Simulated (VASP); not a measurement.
# BaCuC with LDA: from relaxation to properties, part 2 of 4

What structure does BaCuC take at this level, and what are its properties? The cell is invented: it takes the structure of a Materials Project entry for BaCuGe (space group 187 there), with some of its atoms replaced by other elements, volume scaled by an estimate. It may not be a known or stable phase.

VASP 6.6.1, plane waves and PAW; the level of theory is named at each step.

Still holding for the runs below: This run has no spin polarisation. Its electron count is odd, so without a moment it is a metal by construction. The k-mesh is coarse for a metal.

So far. Step 2 (Rough relaxation of the start cell): It ends with forces that vanish by symmetry and a pressure of 0.01 GPa. The relaxed cell has a = 3.591, c = 4.545 Å (conventional setting).

### 3. Relaxing cell and atoms (LDA)

Level of this step: LDA; plane waves and PAW (Ba_sv, Cu, C); invented cell (VASP).

Properties are meant for the cell that this level of theory prefers, so cell and atoms are relaxed first (ISIF = 3) until forces and stress are small; EDIFFG sets the threshold.

INCAR reads:

```
SYSTEM = BaCuC
PREC = Accurate
ENCUT = 520
EDIFF = 1E-06
NELM = 100
ISMEAR = -1
SIGMA = 0.05
LREAL = .FALSE.
ALGO = Normal
GGA = CA
NBANDS = 18
LASPH = .TRUE.
LORBIT = 11
LWAVE = .FALSE.
LCHARG = .FALSE.
IBRION = 2
NSW = 60
ISIF = 3
EDIFFG = -0.01
```

POSCAR reads:

```
BaCuC
1.0
    3.5910159573      0.0000000721      0.0000000000
   -1.7955083401      3.1099111435      0.0000000000
    0.0000000000      0.0000000000      4.5445412231
Ba Cu C
1 1 1
Direct
    0.0000000000      0.0000000000      0.0000000000
    0.3333333300      0.6666666700      0.5000000000
    0.6666666700      0.3333333300      0.5000000000
```

KPOINTS reads:

```
Automatic mesh
0
Gamma
9 9 6
0 0 0
```

Potentials, in the order of the species: Ba_sv, Cu and C (LDA family, release 64).

Started as:

```bash
> mpirun -np 1 vasp_std
```

The log of the run:

```text
[... set-up lines as in an earlier step ...]
 entering main loop
       N       E                     dE             d eps       ncg     rms          rms(c)
DAV:   1     0.177249049061E+03    0.17725E+03   -0.11794E+04  1730   0.165E+03
DAV:   2    -0.308864722671E+01   -0.18034E+03   -0.17274E+03  1840   0.332E+02
DAV:   3    -0.190318114335E+02   -0.15943E+02   -0.15384E+02  2424   0.105E+02
DAV:   4    -0.197421198731E+02   -0.71031E+00   -0.70461E+00  2628   0.191E+01
DAV:   5    -0.197559550743E+02   -0.13835E-01   -0.13812E-01  2432   0.228E+00    0.207E+01
DAV:   6    -0.247453292009E+02   -0.49894E+01   -0.16853E+02  2280   0.268E+02    0.170E+01
DAV:   7    -0.157652198974E+02    0.89801E+01   -0.23553E+01  2158   0.171E+02    0.643E+00
DAV:   8    -0.152441725761E+02    0.52105E+00   -0.81174E+00  2426   0.572E+01    0.358E+00
DAV:   9    -0.152671146811E+02   -0.22942E-01   -0.21420E+00  2330   0.344E+01    0.202E+00
DAV:  10    -0.151917006204E+02    0.75414E-01   -0.38531E-01  2100   0.159E+01    0.181E-01
DAV:  11    -0.151941944594E+02   -0.24938E-02   -0.30504E-02  2098   0.113E+00    0.125E-01
DAV:  12    -0.151946120513E+02   -0.41759E-03   -0.34551E-03  2486   0.145E+00    0.159E-01
DAV:  13    -0.151941548626E+02    0.45719E-03   -0.32287E-03  2126   0.142E+00    0.358E-02
DAV:  14    -0.151941481764E+02    0.66861E-05   -0.18149E-04  2762   0.194E-01    0.170E-02
DAV:  15    -0.151941459141E+02    0.22623E-05   -0.82534E-06  2674   0.290E-02    0.986E-03
DAV:  16    -0.151941442181E+02    0.16960E-05   -0.80270E-06  1986   0.753E-02    0.104E-03
DAV:  17    -0.151941442681E+02   -0.49933E-07   -0.67017E-07  1050   0.833E-03
   1 F= -.15194144E+02 E0= -.15187644E+02  d E =-.151941E+02
 curvature:   0.00 expect dE= 0.000E+00 dE for cont linesearch  0.000E+00
 trial: gam= 0.00000 g(F)=  0.931E-44 g(S)=  0.939E-03 ort = 0.000E+00 (trialstep = 0.100E+01)
 search vector abs. value=  0.939E-03
 bond charge predicted
       N       E                     dE             d eps       ncg     rms          rms(c)
DAV:   1    -0.151966239616E+02   -0.24797E-02   -0.93320E-02  1964   0.257E+00    0.274E-01
DAV:   2    -0.151954629170E+02    0.11610E-02   -0.29364E-03  2470   0.899E-01    0.162E-01
DAV:   3    -0.151950921001E+02    0.37082E-03   -0.24269E-03  2052   0.117E+00    0.129E-01
DAV:   4    -0.151947907128E+02    0.30139E-03   -0.10183E-03  2010   0.835E-01    0.152E-02
DAV:   5    -0.151947929484E+02   -0.22356E-05   -0.65227E-05  2688   0.938E-02    0.898E-03
DAV:   6    -0.151947925940E+02    0.35438E-06   -0.19568E-06  1398   0.175E-02
   2 F= -.15194793E+02 E0= -.15188322E+02  d E =-.648326E-03
 trial-energy change:   -0.000648  1 .order   -0.000657   -0.000939   -0.000375
 step:   1.7979(harm=  1.6637)  dis= 0.00000  next Energy=   -15.194938 (dE=-0.793E-03)
 bond charge predicted
       N       E                     dE             d eps       ncg     rms          rms(c)
DAV:   1    -0.151960560659E+02   -0.12631E-02   -0.59250E-02  1964   0.205E+00    0.218E-01
DAV:   2    -0.151953135147E+02    0.74255E-03   -0.17604E-03  2422   0.669E-01    0.128E-01
DAV:   3    -0.151950728772E+02    0.24064E-03   -0.14950E-03  2092   0.902E-01    0.101E-01
DAV:   4    -0.151948918235E+02    0.18105E-03   -0.64852E-04  1992   0.667E-01    0.123E-02
DAV:   5    -0.151948931239E+02   -0.13004E-05   -0.41017E-05  2700   0.781E-02    0.717E-03
DAV:   6    -0.151948928879E+02    0.23602E-06   -0.11249E-06  1184   0.143E-02
   3 F= -.15194893E+02 E0= -.15188431E+02  d E =-.748620E-03
 curvature:  -0.80 expect dE=-0.883E-05 dE for cont linesearch -0.707E-05
 trial: gam= 0.00000 g(F)=  0.160E-44 g(S)=  0.111E-04 ort =-0.912E-04 (trialstep = 0.116E+01)
 search vector abs. value=  0.111E-04
 reached required accuracy - stopping structural energy minimisation
```

Elapsed: 99 s, on 1 MPI rank of AMD EPYC 7R43, shared host; peak memory 0.16 GiB.

OUTCAR, selected parts (step 3):

```text
  LATTYP: Found a hexagonal cell.
 ALAT       =     3.5910159573
 C/A-ratio  =     1.2655307793

The static configuration has the point symmetry D_3h.

 Found     48 irreducible k-points:

   k-points           NKPTS =     48   k-points in BZ     NKDIM =     48   number of bands    NBANDS=     18

   dimension x,y,z NGX =    28 NGY =   28 NGZ =   36
   dimension x,y,z NGXF=    56 NGYF=   56 NGZF=   72

   ENCUT  =  520.0 eV  38.22 Ry    6.18 a.u.   6.68  6.68  8.45*2*pi/ulx,y,z

   NELECT =      25.0000    total number of electrons

 E-fermi :   4.9117

 k-point     1 :       0.0000    0.0000    0.0000
  band No.  band energies     occupation
    ...
      7       0.6819      2.00000
      8       1.3729      2.00000
      9       1.7732      2.00000
     10       1.7732      2.00000
     11       4.6411      1.99112
     12       5.4348      0.00006
     13       6.0875      0.00000
     14       6.0875      0.00000
     15       8.1355      0.00000
     16       9.1984      0.00000
    ...

 k-point     2 :       0.1111    0.0000    0.0000
  band No.  band energies     occupation
    ...
      7       0.7572      2.00000
      8       1.4615      2.00000
      9       1.7449      2.00000
     10       1.7590      2.00000
     11       4.4604      1.99976
     12       5.3415      0.00037
     13       5.8102      0.00000
     14       6.0395      0.00000
     15       8.6573      0.00000
     16       8.9452      0.00000
    ...

  Total        0.0016188      0.0016188     -0.0261296     -0.0000000      0.0000000      0.0000000
  in kB        0.0510641      0.0510641     -0.8242384     -0.0000000      0.0000000      0.0000000
  external PRESSURE =      -0.2407034 kB  Pullay stress =       0.0000000 kB

  energy-cutoff  :      520.00
  volume of cell :       50.79
      direct lattice vectors                 reciprocal lattice vectors
     3.581744211  0.000000073 -0.000000000     0.279193580  0.161192516 -0.000000000
    -1.790872465  3.101881574  0.000000000    -0.000000007  0.322384967  0.000000000
     0.000000000 -0.000000000  4.571618351     0.000000000 -0.000000000  0.218740919

 POSITION                                       TOTAL-FORCE (eV/Angst)
 -----------------------------------------------------------------------------------
      0.00000      0.00000     -0.00000         0.000000     -0.000000     -0.000000
     -0.00000      2.06792      2.28581         0.000000      0.000000     -0.000000
      1.79087      1.03396      2.28581        -0.000000      0.000000      0.000000
 -----------------------------------------------------------------------------------
    total drift:                                0.000002     -0.000001      0.000000

  FREE ENERGIE OF THE ION-ELECTRON SYSTEM (eV)
  ---------------------------------------------------
  free  energy   TOTEN  =       -15.1948928879 eV

  energy  without entropy=      -15.1819688334  energy(sigma->0) =      -15.18843086

 total charge
# of ion       s       p       d       tot
------------------------------------------
    1        2.040   5.558   0.541   8.139
    2        0.539   0.442   9.116  10.097
    3        0.870   1.325   0.000   2.194
--------------------------------------------------
tot          3.449   7.325   9.657  20.430

[... 2 parts as in an earlier step ...]

[... 7 further parts left out ...]
```

CONTCAR:

```
BaCuC
   1.00000000000000
     3.5817442110681945    0.0000000728052964   -0.0000000000000000
    -1.7908724652788381    3.1018815743264554    0.0000000000000000
     0.0000000000000000   -0.0000000000000000    4.5716183506019128
  Ba              Cu              C
     1     1     1
Direct
     0.0000000000000000    0.0000000000000000    0.0000000000000000
     0.3333333300000021    0.6666666699999979    0.5000000000000000
     0.6666666699999979    0.3333333300000021    0.5000000000000000
```

The steps of the relaxation:

```csv
step,energy less that of the first step (eV),largest force (eV/Å),pressure (GPa),volume (Å³)
1,0.0000,0.0000,0.03,50.75
2,-0.0006,0.0000,0.02,50.77
3,-0.0007,0.0000,-0.02,50.79
```

```csv
"conventional cell, symmetrised",before,after,change
a (Å),3.591,3.582,-0.3 %
b (Å),3.591,3.582,-0.3 %
c (Å),4.545,4.572,+0.6 %
volume (Å³/atom),16.92,16.93,+0.1 %
```

The relaxed structure:

```xyz
3
Lattice="3.5817 0.0000 0.0000 -1.7909 3.1019 0.0000 0.0000 0.0000 4.5716" Properties=species:S:1:pos:R:3 pbc="T T T"
Ba    0.0000    0.0000    0.0000
Cu    0.0000    2.0679    2.2858
C     1.7909    1.0340    2.2858
```

Numbers from this step:

| Property | Result |
| --- | --- |
| irreducible k-points | 48 |
| energy at zero smearing | -15.19 eV |
| Fermi energy | 4.912 eV |
| pressure | -0.02407 GPa |
| SCF cycles over all ionic steps | 29 |

It ends with forces that vanish by symmetry and a pressure of -0.02 GPa.

### 4. Single point with fields (LDA)

A single point on the relaxed cell gives a clean self-consistent state, with density, ELF and potential written out.

Edit INCAR of step 3 so:

```diff
@@ -14,6 +14,5 @@
 LWAVE = .FALSE.
-LCHARG = .FALSE.
-IBRION = 2
-NSW = 60
-ISIF = 3
-EDIFFG = -0.01
+LCHARG = .TRUE.
+ISIF = 2
+LELF = .TRUE.
+LVHAR = .TRUE.
```

POSCAR reads:

```
BaCuC
1.0
    3.5817442111      0.0000000728      0.0000000000
   -1.7908724653      3.1018815743      0.0000000000
    0.0000000000      0.0000000000      4.5716183506
Ba Cu C
1 1 1
Direct
    0.0000000000      0.0000000000      0.0000000000
    0.3333333300      0.6666666700      0.5000000000
    0.6666666700      0.3333333300      0.5000000000
```

KPOINTS is that of step 3.

Started as:

```bash
> mpirun -np 1 vasp_std
```

The log of the run:

```text
[... set-up lines as in an earlier step ...]
 entering main loop
       N       E                     dE             d eps       ncg     rms          rms(c)
DAV:   1     0.179586685128E+03    0.17959E+03   -0.11823E+04  1730   0.165E+03
DAV:   2    -0.342832237768E+01   -0.18302E+03   -0.17601E+03  1880   0.337E+02
DAV:   3    -0.190805615538E+02   -0.15652E+02   -0.15060E+02  2438   0.104E+02
DAV:   4    -0.197596632547E+02   -0.67910E+00   -0.67356E+00  2620   0.190E+01
DAV:   5    -0.197797084225E+02   -0.20045E-01   -0.20021E-01  2528   0.266E+00    0.209E+01
DAV:   6    -0.250268629651E+02   -0.52472E+01   -0.17329E+02  2272   0.272E+02    0.171E+01
DAV:   7    -0.158152264917E+02    0.92116E+01   -0.24002E+01  2200   0.176E+02    0.655E+00
DAV:   8    -0.152423557789E+02    0.57287E+00   -0.83482E+00  2382   0.584E+01    0.359E+00
DAV:   9    -0.152702406668E+02   -0.27885E-01   -0.22052E+00  2304   0.346E+01    0.204E+00
DAV:  10    -0.151925133411E+02    0.77727E-01   -0.38905E-01  2176   0.157E+01    0.179E-01
DAV:  11    -0.151949659335E+02   -0.24526E-02   -0.29871E-02  2046   0.110E+00    0.128E-01
DAV:  12    -0.151952113316E+02   -0.24540E-03   -0.32963E-03  2730   0.132E+00    0.128E-01
DAV:  13    -0.151949029106E+02    0.30842E-03   -0.18620E-03  2396   0.100E+00    0.142E-02
DAV:  14    -0.151949116002E+02   -0.86896E-05   -0.10378E-04  2688   0.743E-02    0.176E-02
DAV:  15    -0.151949065506E+02    0.50496E-05   -0.14121E-05  2594   0.901E-02    0.335E-03
DAV:  16    -0.151949063875E+02    0.16308E-06   -0.11375E-06  1150   0.191E-02
   1 F= -.15194906E+02 E0= -.15188444E+02  d E =-.129252E-01
```

The job ended after 61 s (1 MPI rank; peak memory 0.15 GiB).

Parts of OUTCAR (step 4):

```text
  LATTYP: Found a hexagonal cell.
 ALAT       =     3.5817442111
 C/A-ratio  =     1.2763665078

The static configuration has the point symmetry D_3h.

 Found     48 irreducible k-points:

   ENCUT  =  520.0 eV  38.22 Ry    6.18 a.u.   6.66  6.66  8.50*2*pi/ulx,y,z

   NELECT =      25.0000    total number of electrons

 E-fermi :   4.9117

 k-point     1 :       0.0000    0.0000    0.0000
  band No.  band energies     occupation
    ...
      7       0.6820      2.00000
      8       1.3730      2.00000
      9       1.7734      2.00000
     10       1.7734      2.00000
     11       4.6411      1.99112
     12       5.4349      0.00006
     13       6.0875      0.00000
     14       6.0875      0.00000
     15       8.1355      0.00000
     16       9.1983      0.00000
    ...

 k-point     2 :       0.1111    0.0000    0.0000
  band No.  band energies     occupation
    ...
      7       0.7574      2.00000
      8       1.4616      2.00000
      9       1.7451      2.00000
     10       1.7592      2.00000
     11       4.4604      1.99976
     12       5.3415      0.00037
     13       5.8102      0.00000
     14       6.0395      0.00000
     15       8.6573      0.00000
     16       8.9452      0.00000
    ...

  Total       -0.0093326     -0.0093326     -0.0399320      0.0000000     -0.0000000     -0.0000000
  in kB       -0.2943888     -0.2943888     -1.2596258      0.0000000     -0.0000000     -0.0000000
  external PRESSURE =      -0.6161345 kB  Pullay stress =       0.0000000 kB

  energy-cutoff  :      520.00
  volume of cell :       50.79
      direct lattice vectors                 reciprocal lattice vectors
     3.581744211  0.000000073  0.000000000     0.279193580  0.161192516  0.000000000
    -1.790872465  3.101881574  0.000000000    -0.000000007  0.322384967  0.000000000
     0.000000000  0.000000000  4.571618351     0.000000000  0.000000000  0.218740919

 POSITION                                       TOTAL-FORCE (eV/Angst)
 -----------------------------------------------------------------------------------
      0.00000      0.00000      0.00000         0.000000     -0.000000      0.000000
     -0.00000      2.06792      2.28581        -0.000000     -0.000000      0.000000
      1.79087      1.03396      2.28581         0.000000      0.000000      0.000000
 -----------------------------------------------------------------------------------
    total drift:                                0.000003     -0.000001      0.000000

  FREE ENERGIE OF THE ION-ELECTRON SYSTEM (eV)
  ---------------------------------------------------
  free  energy   TOTEN  =       -15.1949063875 eV

  energy  without entropy=      -15.1819811669  energy(sigma->0) =      -15.18844378

[... 6 parts as in an earlier step ...]

[... 5 further parts left out ...]
```

This step gave:

| Quantity | Value |
| --- | --- |
| SCF cycles | 16 |
| pressure | -0.06161 GPa |

Valence electrons inside each PAW sphere by angular momentum. Sphere charges, by row:

```csv
atom,s (e),p (e),d (e),tot (e)
Ba1,2.04,5.558,0.541,8.139
Cu2,0.539,0.442,9.116,10.1
C3,0.87,1.325,0,2.194
```

ELF in the ab plane at fractional z = 0.500, with atoms of Cu and C within 0.2 Å of it. It is the smooth field of the valence electrons, not physical close to the nuclei.

Ten even steps from '0' (0.00) to '9' (0.78), each cell a mean:
```
01222333322210
12222111222211
22210001222322
32200000224555
42100001347777
42100013589998
42100125899999
42212359964799
42223589622798
42224798314897
32235898668985
11136899999753
01135789987531
00134555554310
```
Columns run along a (3.6 Å), rows up along b (3.6 Å). Atoms in or near the plane, at fractional coordinates: Cu at (0.33, 0.67), C at (0.67, 0.33).

Electrostatic potential energy in the ab plane at fractional z = 0.500, with atoms of Cu and C within 0.2 Å of it. With pseudopotentials it is smooth inside the atoms' cores, unlike the true potential.

Ten even steps from '0' (-50 eV) to '9' (4 eV), each cell a mean:
```
99998766799999
99985334689999
99852112589999
98520002689999
97300004799999
86200026898889
85311358864478
87545788410058
98888985132168
99999982131389
99999982003799
99999985458999
99999988889999
99999998999999
```
Columns run along a (3.6 Å; values clipped at the 3rd and 97th percentile), rows up along b (3.6 Å). Atoms in or near the plane, at fractional coordinates: Cu at (0.33, 0.67), C at (0.67, 0.33).

Valence density in the ab plane at fractional z = 0.500, with atoms of Cu and C within 0.2 Å of it. It is the smooth field of the valence electrons, not physical close to the nuclei.

Ten steps, logarithmic in the rise over the least value, from '0' (0 e/Å³) to '9' (14 e/Å³), each cell a mean:
```
00012333321000
00124565321000
11247886421000
12479996421111
23689985322222
34689873333333
34677643344443
33444333455543
22222234555543
11111234555432
10011234554321
00001234443210
00001233332100
00011233321100
```
Columns run along a (3.6 Å), rows up along b (3.6 Å). Atoms in or near the plane, at fractional coordinates: Cu at (0.33, 0.67), C at (0.67, 0.33).

In this run the pressure is -0.06 GPa, small enough to go on.

(Continued in part 3 of 4.)

[Lines on the potential files, build, host, timing and source positions are cut from VASP's logs without a mark.]

[Logs are printed without paths, hosts, clocks, repeated set-up lines and the standing remarks that a program may print on its own settings, such as how far it seeks lower states.]

[Hosts, paths, dates, database ids (printed as entryN), source tags and the programs' standing remarks are cut or masked in the printed files.]

[A measured line is paired with the nearest computed mode of its activity, which favours agreement.]

[In band tables of VASP the shares of atoms and orbitals are scaled to a sum of 1 inside the atoms' spheres.]
